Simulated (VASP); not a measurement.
# Dynamics of BaZnSbF at finite temperature, part 3 of 6

Wanted: temperature, pressure and structure of BaZnSbF along a short trajectory. The start is a cell from a database of measured crystal structures.

VASP 6.6.1; LDA; plane waves and PAW (Ba_sv, Sb, Zn, F).

So far. Step 2 (Relax the host): An edge changed by 5 % against the database cell. In a metal the coarse mesh may share the blame. Step 3 (Relax the host again, on a new basis): The start already met the threshold, so nothing moved.

### 4. Molecular dynamics, ensemble langevin, n steps 90

System of this step: BaZnSbF. Symmetry: P4/nmm, No. 129, tetragonal system. Conventional cell: a = 4.403 Å, b = 4.403 Å, c = 9.329 Å, α = 90.00°, β = 90.00°, γ = 90.00°. Nearest to Ba lie 4 F at 2.62 Å. Nearest to Sb lie 4 Zn at 2.71 Å. Nearest to Zn lie 4 Sb at 2.71 Å. Nearest to F lie 4 Ba at 2.62 Å. Farther neighbours and most contacts between anions are not listed.

Few k-points, a looser threshold and, at fixed cell, a modest cutoff make many steps affordable, at some cost in the accuracy of forces and more in that of pressure. The electronic smearing is set to the highest ionic temperature of the stage, and to no less than 300 K.

INCAR reads:

```
SYSTEM = BaZnSbF
PREC = Normal
ENCUT = 340
EDIFF = 1E-04
NELM = 120
ISMEAR = -1
SIGMA = 0.1034
LREAL = Auto
ALGO = VeryFast
GGA = CA
NBANDS = 160
LWAVE = .FALSE.
LCHARG = .FALSE.
KPAR = 4
LASPH = .TRUE.
IBRION = 0
NSW = 90
POTIM = 1
TEBEG = 1200
TEEND = 1200
ISYM = 0
ISIF = 2
NELMIN = 4
MAXMIX = 40
NBLOCK = 1
RANDOM_SEED = 442911 0 0
NWRITE = 1
MDALGO = 3
LANGEVIN_GAMMA = 10 10 10 10
```

POSCAR reads:

```
BaZnSbF
1.0
    8.8065818156      0.0000000000      0.0000000000
    0.0000000000      8.8065818156      0.0000000000
    0.0000000000      0.0000000000      9.3293731729
Ba Sb Zn F
8 8 8 8
Direct
    0.2500000000      0.0000000000      0.6520305275
    0.2500000000      0.5000000000      0.6520305275
    0.7500000000      0.0000000000      0.6520305275
    0.7500000000      0.5000000000      0.6520305275
    0.0000000000      0.2500000000      0.3479694725
    0.0000000000      0.7500000000      0.3479694725
    0.5000000000      0.2500000000      0.3479694725
    0.5000000000      0.7500000000      0.3479694725
    0.0000000000      0.2500000000      0.8310747609
    0.0000000000      0.7500000000      0.8310747609
    0.5000000000      0.2500000000      0.8310747609
    0.5000000000      0.7500000000      0.8310747609
    0.2500000000      0.0000000000      0.1689252391
    0.2500000000      0.5000000000      0.1689252391
    0.7500000000      0.0000000000      0.1689252391
    0.7500000000      0.5000000000      0.1689252391
    0.0000000000      0.0000000000      0.0000000000
    0.0000000000      0.5000000000      0.0000000000
    0.5000000000      0.0000000000      0.0000000000
    0.5000000000      0.5000000000      0.0000000000
    0.2500000000      0.2500000000      0.0000000000
    0.2500000000      0.7500000000      0.0000000000
    0.7500000000      0.2500000000      0.0000000000
    0.7500000000      0.7500000000      0.0000000000
    0.0000000000      0.0000000000      0.5000000000
    0.0000000000      0.5000000000      0.5000000000
    0.5000000000      0.0000000000      0.5000000000
    0.5000000000      0.5000000000      0.5000000000
    0.2500000000      0.2500000000      0.5000000000
    0.2500000000      0.7500000000      0.5000000000
    0.7500000000      0.2500000000      0.5000000000
    0.7500000000      0.7500000000      0.5000000000
```

KPOINTS reads:

```
Automatic mesh
0
Monkhorst-Pack
2 2 2
0 0 0
```

Potentials, in the order of the species: Ba_sv, Sb, Zn and F (LDA family, release 64).

The run is started by

```console
> mpirun -np 4 vasp_std
```

The log of the run:

```text
[banner, memory and clock lines left out]
running    4 mpi-ranks, on    1 nodes
 distrk:  each k-point on    1 cores,    4 groups
 distr:  one band on    1 cores,    1 groups

 POSCAR found type information on POSCAR BaSbZnF
 POSCAR found :  4 types and      32 ions
 LDA part: xc-table for (Slater(with rela. corr.)+CA(PZ))
 , standard interpolation
 POSCAR, INCAR and KPOINTS ok, starting setup
 FFT: planning ... GRIDC
 FFT: planning ... GRID_SOFT
 FFT: planning ... GRID
 WAVECAR not read
 prediction of wavefunctions initialized - no I/O
 entering main loop
       N       E                     dE             d eps       ncg     rms          rms(c)
RMM:   1     0.174267039840E+04    0.17427E+04   -0.91959E+04   640   0.118E+03
RMM:   2     0.634138025596E+03   -0.11085E+04   -0.20157E+04   640   0.300E+02
RMM:   3     0.176032541039E+03   -0.45811E+03   -0.61289E+03   640   0.158E+02
RMM:   4    -0.373830348080E+02   -0.21342E+03   -0.20965E+03   640   0.124E+02
RMM:   5    -0.118573384834E+03   -0.81190E+02   -0.71672E+02   640   0.699E+01
RMM:   6    -0.143136574910E+03   -0.24563E+02   -0.22307E+02   640   0.458E+01
RMM:   7    -0.152121238032E+03   -0.89847E+01   -0.86344E+01   640   0.229E+01
RMM:   8    -0.155916971587E+03   -0.37957E+01   -0.36439E+01   640   0.177E+01
RMM:   9    -0.159341090110E+03   -0.34241E+01   -0.33993E+01  2169   0.978E+00
RMM:  10    -0.159630821263E+03   -0.28973E+00   -0.33539E+00  2294   0.237E+00
RMM:  11    -0.159725416102E+03   -0.94595E-01   -0.98163E-01  2314   0.127E+00
RMM:  12    -0.159750858504E+03   -0.25442E-01   -0.24745E-01  2255   0.714E-01    0.212E+01
RMM:  13    -0.150203946160E+03    0.95469E+01   -0.44667E+01  2344   0.157E+01    0.138E+01
RMM:  14    -0.149361618411E+03    0.84233E+00   -0.35011E+00  1998   0.465E+00    0.713E+00
RMM:  15    -0.149092565201E+03    0.26905E+00   -0.10489E+00  1831   0.163E+00    0.143E+00
RMM:  16    -0.149097267737E+03   -0.47025E-02   -0.23278E-01  1985   0.832E-01    0.289E-01
RMM:  17    -0.149103664813E+03   -0.63971E-02   -0.74979E-02  2164   0.421E-01    0.143E-01
RMM:  18    -0.149106817015E+03   -0.31522E-02   -0.35067E-02  2118   0.238E-01    0.553E-02
RMM:  19    -0.149108388860E+03   -0.15718E-02   -0.16894E-02  1913   0.152E-01    0.366E-02
RMM:  20    -0.149109189903E+03   -0.80104E-03   -0.87912E-03  1720   0.108E-01    0.205E-02
RMM:  21    -0.149109642687E+03   -0.45278E-03   -0.48696E-03  1525   0.760E-02    0.102E-02
RMM:  22    -0.149109857818E+03   -0.21513E-03   -0.23029E-03  1255   0.562E-02    0.876E-03
RMM:  23    -0.149109989428E+03   -0.13161E-03   -0.14380E-03  1111   0.440E-02    0.190E-03
RMM:  24    -0.149110055668E+03   -0.66239E-04   -0.74818E-04   976   0.352E-02
      1 T=  1193. E= -.14417589E+03 F= -.14911006E+03 E0= -.14910742E+03  EK= 0.49342E+01 SP= 0.00E+00 SK= 0.00E+00
 bond charge predicted
       N       E                     dE             d eps       ncg     rms          rms(c)
RMM:   1    -0.149069130473E+03    0.40859E-01   -0.11131E+01  1280   0.769E+00    0.304E-01
RMM:   2    -0.149097658363E+03   -0.28528E-01   -0.42875E-01  1298   0.178E+00    0.183E-01
RMM:   3    -0.149103018589E+03   -0.53602E-02   -0.59692E-02  1568   0.551E-01    0.167E-01
RMM:   4    -0.149104216936E+03   -0.11983E-02   -0.16064E-02  1826   0.218E-01    0.159E-01
RMM:   5    -0.149104485485E+03   -0.26855E-03   -0.31577E-03  1542   0.898E-02    0.167E-01
RMM:   6    -0.149104068471E+03    0.41701E-03   -0.23608E-03  1500   0.103E-01    0.126E-01
RMM:   7    -0.149103802831E+03    0.26564E-03   -0.18798E-03  1343   0.854E-02    0.112E-01
RMM:   8    -0.149103807128E+03   -0.42970E-05   -0.10042E-03  1422   0.727E-02    0.919E-02
RMM:   9    -0.149103746094E+03    0.61034E-04   -0.16647E-04   789   0.229E-02
      2 T=  1180. E= -.14422272E+03 F= -.14910375E+03 E0= -.14910110E+03  EK= 0.48810E+01 SP= 0.00E+00 SK= 0.00E+00
[... from here on, the cycles between the ionic steps are left out ...]
      3 T=  1161. E= -.14428531E+03 F= -.14908946E+03 E0= -.14908680E+03  EK= 0.48042E+01 SP= 0.00E+00 SK= 0.00E+00
      4 T=  1153. E= -.14429813E+03 F= -.14906896E+03 E0= -.14906628E+03  EK= 0.47708E+01 SP= 0.00E+00 SK= 0.00E+00
      5 T=  1143. E= -.14431189E+03 F= -.14903899E+03 E0= -.14903632E+03  EK= 0.47271E+01 SP= 0.00E+00 SK= 0.00E+00
      6 T=  1109. E= -.14441707E+03 F= -.14900408E+03 E0= -.14900139E+03  EK= 0.45870E+01 SP= 0.00E+00 SK= 0.00E+00
      7 T=  1109. E= -.14437839E+03 F= -.14896435E+03 E0= -.14896165E+03  EK= 0.45860E+01 SP= 0.00E+00 SK= 0.00E+00
      8 T=  1086. E= -.14442829E+03 F= -.14891896E+03 E0= -.14891623E+03  EK= 0.44907E+01 SP= 0.00E+00 SK= 0.00E+00
      9 T=  1047. E= -.14453948E+03 F= -.14886903E+03 E0= -.14886628E+03  EK= 0.43296E+01 SP= 0.00E+00 SK= 0.00E+00
     10 T=  1030. E= -.14455229E+03 F= -.14881373E+03 E0= -.14881096E+03  EK= 0.42614E+01 SP= 0.00E+00 SK= 0.00E+00
     11 T=  1000. E= -.14461866E+03 F= -.14875302E+03 E0= -.14875022E+03  EK= 0.41344E+01 SP= 0.00E+00 SK= 0.00E+00
     12 T=   973. E= -.14466339E+03 F= -.14868864E+03 E0= -.14868581E+03  EK= 0.40253E+01 SP= 0.00E+00 SK= 0.00E+00
     13 T=   973. E= -.14459710E+03 F= -.14862036E+03 E0= -.14861751E+03  EK= 0.40233E+01 SP= 0.00E+00 SK= 0.00E+00
     14 T=   951. E= -.14461009E+03 F= -.14854465E+03 E0= -.14854177E+03  EK= 0.39346E+01 SP= 0.00E+00 SK= 0.00E+00
     15 T=   900. E= -.14474311E+03 F= -.14846780E+03 E0= -.14846489E+03  EK= 0.37247E+01 SP= 0.00E+00 SK= 0.00E+00
     16 T=   878. E= -.14475434E+03 F= -.14838794E+03 E0= -.14838500E+03  EK= 0.36336E+01 SP= 0.00E+00 SK= 0.00E+00
     17 T=   864. E= -.14473353E+03 F= -.14830715E+03 E0= -.14830416E+03  EK= 0.35736E+01 SP= 0.00E+00 SK= 0.00E+00
     18 T=   873. E= -.14461163E+03 F= -.14822183E+03 E0= -.14821882E+03  EK= 0.36102E+01 SP= 0.00E+00 SK= 0.00E+00
     19 T=   857. E= -.14459049E+03 F= -.14813514E+03 E0= -.14813209E+03  EK= 0.35446E+01 SP= 0.00E+00 SK= 0.00E+00
     20 T=   818. E= -.14467076E+03 F= -.14805318E+03 E0= -.14805009E+03  EK= 0.33824E+01 SP= 0.00E+00 SK= 0.00E+00
     21 T=   786. E= -.14471663E+03 F= -.14796916E+03 E0= -.14796603E+03  EK= 0.32525E+01 SP= 0.00E+00 SK= 0.00E+00
     22 T=   783. E= -.14464899E+03 F= -.14788660E+03 E0= -.14788343E+03  EK= 0.32376E+01 SP= 0.00E+00 SK= 0.00E+00
     23 T=   787. E= -.14455232E+03 F= -.14780623E+03 E0= -.14780302E+03  EK= 0.32539E+01 SP= 0.00E+00 SK= 0.00E+00
     24 T=   808. E= -.14438608E+03 F= -.14772773E+03 E0= -.14772448E+03  EK= 0.33416E+01 SP= 0.00E+00 SK= 0.00E+00
     25 T=   836. E= -.14418873E+03 F= -.14764689E+03 E0= -.14764361E+03  EK= 0.34582E+01 SP= 0.00E+00 SK= 0.00E+00
     26 T=   825. E= -.14415331E+03 F= -.14756778E+03 E0= -.14756447E+03  EK= 0.34145E+01 SP= 0.00E+00 SK= 0.00E+00
     27 T=   816. E= -.14411101E+03 F= -.14748446E+03 E0= -.14748113E+03  EK= 0.33735E+01 SP= 0.00E+00 SK= 0.00E+00
     28 T=   813. E= -.14404067E+03 F= -.14740290E+03 E0= -.14739953E+03  EK= 0.33622E+01 SP= 0.00E+00 SK= 0.00E+00
     29 T=   780. E= -.14408745E+03 F= -.14731474E+03 E0= -.14731135E+03  EK= 0.32273E+01 SP= 0.00E+00 SK= 0.00E+00
     30 T=   739. E= -.14418014E+03 F= -.14723813E+03 E0= -.14723472E+03  EK= 0.30580E+01 SP= 0.00E+00 SK= 0.00E+00
     31 T=   722. E= -.14417803E+03 F= -.14716494E+03 E0= -.14716148E+03  EK= 0.29869E+01 SP= 0.00E+00 SK= 0.00E+00
     32 T=   729. E= -.14408039E+03 F= -.14709753E+03 E0= -.14709404E+03  EK= 0.30171E+01 SP= 0.00E+00 SK= 0.00E+00
     33 T=   731. E= -.14400010E+03 F= -.14702533E+03 E0= -.14702181E+03  EK= 0.30252E+01 SP= 0.00E+00 SK= 0.00E+00
     34 T=   700. E= -.14405791E+03 F= -.14695239E+03 E0= -.14694883E+03  EK= 0.28945E+01 SP= 0.00E+00 SK= 0.00E+00
     35 T=   676. E= -.14408573E+03 F= -.14688285E+03 E0= -.14687927E+03  EK= 0.27971E+01 SP= 0.00E+00 SK= 0.00E+00
     36 T=   675. E= -.14402603E+03 F= -.14681847E+03 E0= -.14681487E+03  EK= 0.27924E+01 SP= 0.00E+00 SK= 0.00E+00
     37 T=   664. E= -.14401657E+03 F= -.14676173E+03 E0= -.14675811E+03  EK= 0.27452E+01 SP= 0.00E+00 SK= 0.00E+00
     38 T=   623. E= -.14413002E+03 F= -.14670892E+03 E0= -.14670528E+03  EK= 0.25789E+01 SP= 0.00E+00 SK= 0.00E+00
     39 T=   625. E= -.14406948E+03 F= -.14665508E+03 E0= -.14665142E+03  EK= 0.25856E+01 SP= 0.00E+00 SK= 0.00E+00
     40 T=   643. E= -.14394599E+03 F= -.14660585E+03 E0= -.14660217E+03  EK= 0.26599E+01 SP= 0.00E+00 SK= 0.00E+00
     41 T=   625. E= -.14397622E+03 F= -.14655996E+03 E0= -.14655628E+03  EK= 0.25837E+01 SP= 0.00E+00 SK= 0.00E+00
     42 T=   618. E= -.14395893E+03 F= -.14651573E+03 E0= -.14651204E+03  EK= 0.25568E+01 SP= 0.00E+00 SK= 0.00E+00
     43 T=   637. E= -.14383678E+03 F= -.14647271E+03 E0= -.14646901E+03  EK= 0.26359E+01 SP= 0.00E+00 SK= 0.00E+00
     44 T=   626. E= -.14384271E+03 F= -.14643165E+03 E0= -.14642794E+03  EK= 0.25889E+01 SP= 0.00E+00 SK= 0.00E+00
     45 T=   611. E= -.14386092E+03 F= -.14638981E+03 E0= -.14638610E+03  EK= 0.25289E+01 SP= 0.00E+00 SK= 0.00E+00
     46 T=   642. E= -.14369121E+03 F= -.14634841E+03 E0= -.14634471E+03  EK= 0.26572E+01 SP= 0.00E+00 SK= 0.00E+00
     47 T=   650. E= -.14361554E+03 F= -.14630614E+03 E0= -.14630245E+03  EK= 0.26906E+01 SP= 0.00E+00 SK= 0.00E+00
     48 T=   658. E= -.14354922E+03 F= -.14627032E+03 E0= -.14626665E+03  EK= 0.27211E+01 SP= 0.00E+00 SK= 0.00E+00
     49 T=   684. E= -.14339184E+03 F= -.14622015E+03 E0= -.14621652E+03  EK= 0.28283E+01 SP= 0.00E+00 SK= 0.00E+00
     50 T=   695. E= -.14329796E+03 F= -.14617391E+03 E0= -.14617030E+03  EK= 0.28760E+01 SP= 0.00E+00 SK= 0.00E+00
     51 T=   706. E= -.14321113E+03 F= -.14613182E+03 E0= -.14612824E+03  EK= 0.29207E+01 SP= 0.00E+00 SK= 0.00E+00
     52 T=   718. E= -.14312207E+03 F= -.14609256E+03 E0= -.14608901E+03  EK= 0.29705E+01 SP= 0.00E+00 SK= 0.00E+00
     53 T=   713. E= -.14310566E+03 F= -.14605575E+03 E0= -.14605223E+03  EK= 0.29501E+01 SP= 0.00E+00 SK= 0.00E+00
     54 T=   713. E= -.14306753E+03 F= -.14601736E+03 E0= -.14601386E+03  EK= 0.29498E+01 SP= 0.00E+00 SK= 0.00E+00
     55 T=   695. E= -.14310900E+03 F= -.14598567E+03 E0= -.14598220E+03  EK= 0.28767E+01 SP= 0.00E+00 SK= 0.00E+00
     56 T=   672. E= -.14318138E+03 F= -.14596161E+03 E0= -.14595817E+03  EK= 0.27802E+01 SP= 0.00E+00 SK= 0.00E+00
     57 T=   673. E= -.14315666E+03 F= -.14594193E+03 E0= -.14593851E+03  EK= 0.27853E+01 SP= 0.00E+00 SK= 0.00E+00
     58 T=   643. E= -.14325659E+03 F= -.14591562E+03 E0= -.14591222E+03  EK= 0.26590E+01 SP= 0.00E+00 SK= 0.00E+00
     59 T=   617. E= -.14333972E+03 F= -.14589208E+03 E0= -.14588868E+03  EK= 0.25524E+01 SP= 0.00E+00 SK= 0.00E+00
     60 T=   625. E= -.14328576E+03 F= -.14587043E+03 E0= -.14586704E+03  EK= 0.25847E+01 SP= 0.00E+00 SK= 0.00E+00
     61 T=   645. E= -.14318118E+03 F= -.14585066E+03 E0= -.14584728E+03  EK= 0.26695E+01 SP= 0.00E+00 SK= 0.00E+00
     62 T=   647. E= -.14315996E+03 F= -.14583793E+03 E0= -.14583457E+03  EK= 0.26780E+01 SP= 0.00E+00 SK= 0.00E+00
     63 T=   652. E= -.14312833E+03 F= -.14582554E+03 E0= -.14582220E+03  EK= 0.26972E+01 SP= 0.00E+00 SK= 0.00E+00
     64 T=   666. E= -.14305802E+03 F= -.14581357E+03 E0= -.14581023E+03  EK= 0.27555E+01 SP= 0.00E+00 SK= 0.00E+00
     65 T=   648. E= -.14312397E+03 F= -.14580469E+03 E0= -.14580135E+03  EK= 0.26807E+01 SP= 0.00E+00 SK= 0.00E+00
     66 T=   660. E= -.14307724E+03 F= -.14580527E+03 E0= -.14580192E+03  EK= 0.27280E+01 SP= 0.00E+00 SK= 0.00E+00
     67 T=   677. E= -.14300153E+03 F= -.14580292E+03 E0= -.14579957E+03  EK= 0.28014E+01 SP= 0.00E+00 SK= 0.00E+00
     68 T=   685. E= -.14296839E+03 F= -.14580293E+03 E0= -.14579958E+03  EK= 0.28345E+01 SP= 0.00E+00 SK= 0.00E+00
     69 T=   699. E= -.14292089E+03 F= -.14581178E+03 E0= -.14580844E+03  EK= 0.28909E+01 SP= 0.00E+00 SK= 0.00E+00
     70 T=   699. E= -.14293298E+03 F= -.14582242E+03 E0= -.14581906E+03  EK= 0.28894E+01 SP= 0.00E+00 SK= 0.00E+00
     71 T=   707. E= -.14291210E+03 F= -.14583657E+03 E0= -.14583321E+03  EK= 0.29245E+01 SP= 0.00E+00 SK= 0.00E+00
     72 T=   720. E= -.14286875E+03 F= -.14584513E+03 E0= -.14584177E+03  EK= 0.29764E+01 SP= 0.00E+00 SK= 0.00E+00
     73 T=   735. E= -.14281579E+03 F= -.14585782E+03 E0= -.14585447E+03  EK= 0.30420E+01 SP= 0.00E+00 SK= 0.00E+00
     74 T=   747. E= -.14278512E+03 F= -.14587633E+03 E0= -.14587299E+03  EK= 0.30912E+01 SP= 0.00E+00 SK= 0.00E+00
     75 T=   756. E= -.14276243E+03 F= -.14588982E+03 E0= -.14588648E+03  EK= 0.31274E+01 SP= 0.00E+00 SK= 0.00E+00
     76 T=   756. E= -.14277768E+03 F= -.14590299E+03 E0= -.14589964E+03  EK= 0.31253E+01 SP= 0.00E+00 SK= 0.00E+00
     77 T=   745. E= -.14284030E+03 F= -.14592361E+03 E0= -.14592027E+03  EK= 0.30833E+01 SP= 0.00E+00 SK= 0.00E+00
     78 T=   748. E= -.14284345E+03 F= -.14593950E+03 E0= -.14593615E+03  EK= 0.30960E+01 SP= 0.00E+00 SK= 0.00E+00
     79 T=   752. E= -.14284571E+03 F= -.14595523E+03 E0= -.14595188E+03  EK= 0.31095E+01 SP= 0.00E+00 SK= 0.00E+00
     80 T=   744. E= -.14289063E+03 F= -.14596958E+03 E0= -.14596622E+03  EK= 0.30789E+01 SP= 0.00E+00 SK= 0.00E+00
     81 T=   778. E= -.14275865E+03 F= -.14597476E+03 E0= -.14597139E+03  EK= 0.32161E+01 SP= 0.00E+00 SK= 0.00E+00
     82 T=   801. E= -.14266730E+03 F= -.14598247E+03 E0= -.14597910E+03  EK= 0.33152E+01 SP= 0.00E+00 SK= 0.00E+00
     83 T=   802. E= -.14267267E+03 F= -.14599199E+03 E0= -.14598861E+03  EK= 0.33193E+01 SP= 0.00E+00 SK= 0.00E+00
     84 T=   811. E= -.14264131E+03 F= -.14599464E+03 E0= -.14599125E+03  EK= 0.33533E+01 SP= 0.00E+00 SK= 0.00E+00
     85 T=   824. E= -.14258350E+03 F= -.14599003E+03 E0= -.14598662E+03  EK= 0.34065E+01 SP= 0.00E+00 SK= 0.00E+00
     86 T=   846. E= -.14248937E+03 F= -.14598910E+03 E0= -.14598568E+03  EK= 0.34997E+01 SP= 0.00E+00 SK= 0.00E+00
     87 T=   842. E= -.14250612E+03 F= -.14598974E+03 E0= -.14598630E+03  EK= 0.34836E+01 SP= 0.00E+00 SK= 0.00E+00
     88 T=   828. E= -.14256127E+03 F= -.14598543E+03 E0= -.14598196E+03  EK= 0.34242E+01 SP= 0.00E+00 SK= 0.00E+00
     89 T=   828. E= -.14256014E+03 F= -.14598475E+03 E0= -.14598127E+03  EK= 0.34246E+01 SP= 0.00E+00 SK= 0.00E+00
 bond charge predicted
 prediction of wavefunctions
       N       E                     dE             d eps       ncg     rms          rms(c)
RMM:   1    -0.145977155871E+03    0.75861E-02   -0.25693E-01  1280   0.126E+00    0.740E-02
RMM:   2    -0.145977897595E+03   -0.74172E-03   -0.10037E-02  1262   0.286E-01    0.407E-02
RMM:   3    -0.145978028724E+03   -0.13113E-03   -0.15764E-03  1290   0.925E-02    0.275E-02
RMM:   4    -0.145978051377E+03   -0.22654E-04   -0.43014E-04   943   0.378E-02
     90 T=   843. E= -.14249175E+03 F= -.14597805E+03 E0= -.14597455E+03  EK= 0.34863E+01 SP= 0.00E+00 SK= 0.00E+00
 bond charge predicted
 prediction of wavefunctions
 wavefunctions rotated
```

The job ended after 32 min (4 MPI ranks of Intel Xeon Platinum 8375C at 2.90GHz (Ice Lake), shared host; peak memory 2.3 GiB).

[end of part 3 of 6]

[Lines on the potential files, build, host, timing and source positions are cut from VASP's logs without a mark.]

[Logs are printed without paths, hosts, clocks, repeated set-up lines and the standing remarks that a program may print on its own settings, such as how far it seeks lower states.]

[Hosts, paths, dates, database ids (printed as entryN), source tags and the programs' standing remarks are cut or masked in the printed files.]

[Runs that stopped without an error message from VASP are left out.]
